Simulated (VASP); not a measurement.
# CsFe2As2 (I4/mmm) in VASP: equation of state, part 2 of 2

VASP 6.6.1.

**5. Equation of state, PBE, collinear spin, ferromagnetic start, 22.02 Å³/atom (volume scaled by 1.02)**

Input file INCAR:

```
SYSTEM = CsFe2As2
ALGO     = Normal         ! electronic algorithm
EDIFF    = 1E-7           ! SCF threshold, eV
ENCUT    = 520            ! plane-wave cutoff, eV
GGA      = PE             ! functional
ISIF     = 2              ! what is computed and relaxed
ISMEAR   = -1             ! smearing method
ISPIN    = 2              ! spin polarisation
LASPH    = .TRUE.         ! aspherical terms in the spheres
LCHARG   = .FALSE.        ! write CHGCAR
LMAXMIX  = 4              ! l up to which the mixer works
LORBIT   = 11             ! projections on sites
LREAL    = .FALSE.        ! projectors in reciprocal space
LWAVE    = .FALSE.        ! write WAVECAR
MAGMOM   = 0 0 0 3 3      ! initial moments
NBANDS   = 30             ! bands
NELM     = 100            ! most SCF steps
PREC     = Accurate       ! precision mode
SIGMA    = 0.05           ! smearing width, eV
```

Input file KPOINTS:

```
k-points
0
G
  10 10 10
  0 0 0
```

Input file POSCAR:

```
CsFe2As2
1.0
   -1.8479939643      1.8479939643      8.0594664943
    1.8479939643     -1.8479939643      8.0594664943
    1.8479939643      1.8479939643     -8.0594664943
Cs As Fe
1 2 2
Direct
    0.0000000000      0.0000000000      0.0000000000
    0.3443678800      0.3443678800      0.0000000000
    0.6556321200      0.6556321200      0.0000000000
    0.2500000000      0.7500000000      0.5000000000
    0.7500000000      0.2500000000      0.5000000000
```

Potentials or basis: VASP PAW PBE potentials, release 64 (Cs_sv, As, Fe).

Started as:

```bash
$ cat potpaw_PBE.64/Cs_sv/POTCAR potpaw_PBE.64/As/POTCAR potpaw_PBE.64/Fe/POTCAR > POTCAR
$ mpirun -np 1 vasp_std > vasp.out
```

OUTCAR:

```text
SYSTEM = CsFe2As2
   EDIFF = 1E-7
   ENCUT = 520
   GGA = PE
   ISIF = 2
   ISMEAR = -1
   ISPIN = 2
   LASPH = .TRUE.
   LORBIT = 11
   LREAL = .FALSE.
   NELM = 100
   PREC = Accurate

 Found    102 irreducible k-points:

 Following reciprocal coordinates:
            Coordinates               Weight
  0.000000  0.000000  0.000000      1.000000
  0.100000  0.000000  0.000000      8.000000
  0.200000  0.000000  0.000000      8.000000
  0.300000  0.000000 -0.000000      8.000000
  0.400000  0.000000  0.000000      8.000000
  0.500000  0.000000  0.000000      4.000000
   k-points           NKPTS =    102   k-points in BZ     NKDIM =    102   number of bands    NBANDS=     30
   number of dos      NEDOS =    301   number of ions     NIONS =      5
   total plane-waves  NPLWV = 262144
   dimension x,y,z NGX =    64 NGY =   64 NGZ =   64
   dimension x,y,z NGXF=   128 NGYF=  128 NGZF=  128
[... 464 lines left out ...]
  FORCE on cell =-STRESS in cart. coord.  units (eV):
  Direction    XX          YY          ZZ          XY          YZ          ZX
  --------------------------------------------------------------------------------------
  -------------------------------------------------------------------------------------
  Total       -0.2839423     -0.2839423     -2.1762254      0.0000000     -0.0000000      0.0000000
  in kB       -4.1321232     -4.1321232    -31.6699280      0.0000000     -0.0000000      0.0000000
  external PRESSURE =     -13.3113915 kB  Pullay stress =       0.0000000 kB

 VOLUME and BASIS-vectors are now :
 -----------------------------------------------------------------------------
  energy-cutoff  :      520.00
  volume of cell :      110.09
      direct lattice vectors                 reciprocal lattice vectors
    -1.847993964  1.847993964  8.059466494     0.000000000  0.270563654  0.062038846
     1.847993964 -1.847993964  8.059466494     0.270563654  0.000000000  0.062038846
     1.847993964  1.847993964 -8.059466494     0.270563654  0.270563654  0.000000000

 POSITION                                       TOTAL-FORCE (eV/Angst)
 -----------------------------------------------------------------------------------
      0.00000      0.00000      0.00000         0.000000      0.000000     -0.000000
      0.00000      0.00000      5.55084        -0.000000     -0.000000     -0.675888
      0.00000      0.00000     10.56809         0.000000      0.000000      0.675888
      1.84799      0.00000      4.02973         0.000000      0.000000     -0.000000
      0.00000      1.84799      4.02973         0.000000      0.000000     -0.000000
 -----------------------------------------------------------------------------------
    total drift:                               -0.000000     -0.000000     -0.000000

  FREE ENERGIE OF THE ION-ELECTRON SYSTEM (eV)
  ---------------------------------------------------
  free  energy   TOTEN  =       -27.9859130490 eV

  energy  without entropy=      -27.9542499279  energy(sigma->0) =      -27.97008149

 total charge

# of ion       s       p       d       tot
------------------------------------------
    1        1.838   4.685   0.070   6.593
    2        1.230   1.528   0.056   2.813
    3        1.230   1.528   0.056   2.813
    4        0.418   0.490   6.337   7.245
    5        0.418   0.490   6.337   7.245
--------------------------------------------------
tot          5.134   8.720  12.855  26.708

 magnetization (x)

# of ion       s       p       d       tot
------------------------------------------
    1       -0.002  -0.007  -0.002  -0.011
    2       -0.001  -0.103   0.001  -0.103
    3       -0.001  -0.103   0.001  -0.103
    4        0.007   0.003   1.241   1.250
    5        0.007   0.003   1.241   1.250
--------------------------------------------------
tot          0.009  -0.207   2.482   2.284
```

Run time: 26 min. Hardware: 1 thread of Intel Xeon 6975P-C (Granite Rapids), shared host; peak memory 1.1 GiB.

Results:

```
Free energy                                           : -27.9859 eV
Pressure                                              : -1.3 GPa
Largest force                                         : 0.676 eV/Å
Band gap on the k mesh                                : none (metal or under the smearing width)
Net moment                                            : 2.15 μB per cell
Site moments                                          : Cs -0.01; As -0.10; Fe +1.25 μB
Valence electrons inside the program's atomic spheres : Cs 6.59; As 2.81; Fe 7.25
```

Caveat: only a ferromagnetic start was run, and an antiferromagnetic order may lie lower in energy.

**6. Equation of state, PBE, collinear spin, ferromagnetic start**

Potentials or basis: VASP PAW PBE potentials, release 64 (Cs_sv, As, Fe).

This step only gathers the single runs of the series.

Results:

* Equilibrium volume: 21.61 Å³/atom
* Bulk modulus at fixed shape and positions: 74 GPa
* Pressure derivative of the bulk modulus: 5.5 (rough: it moves with the points fitted)

Energy against volume, from the lowest point:
| volume (Å³/atom) | energy (meV/atom) |
| --- | --- |
| 20.292 | 21.48 |
| 20.724 | 9.29 |
| 21.155 | 2.34 |
| 21.587 | 0.00 |
| 22.019 | 1.70 |

Caveat: the cell was scaled at fixed shape and fractional positions, which overstates the stiffness of a crystal with free parameters, most of all of layers and chains. Spin-orbit coupling is left out, which matters for the levels of Cs.
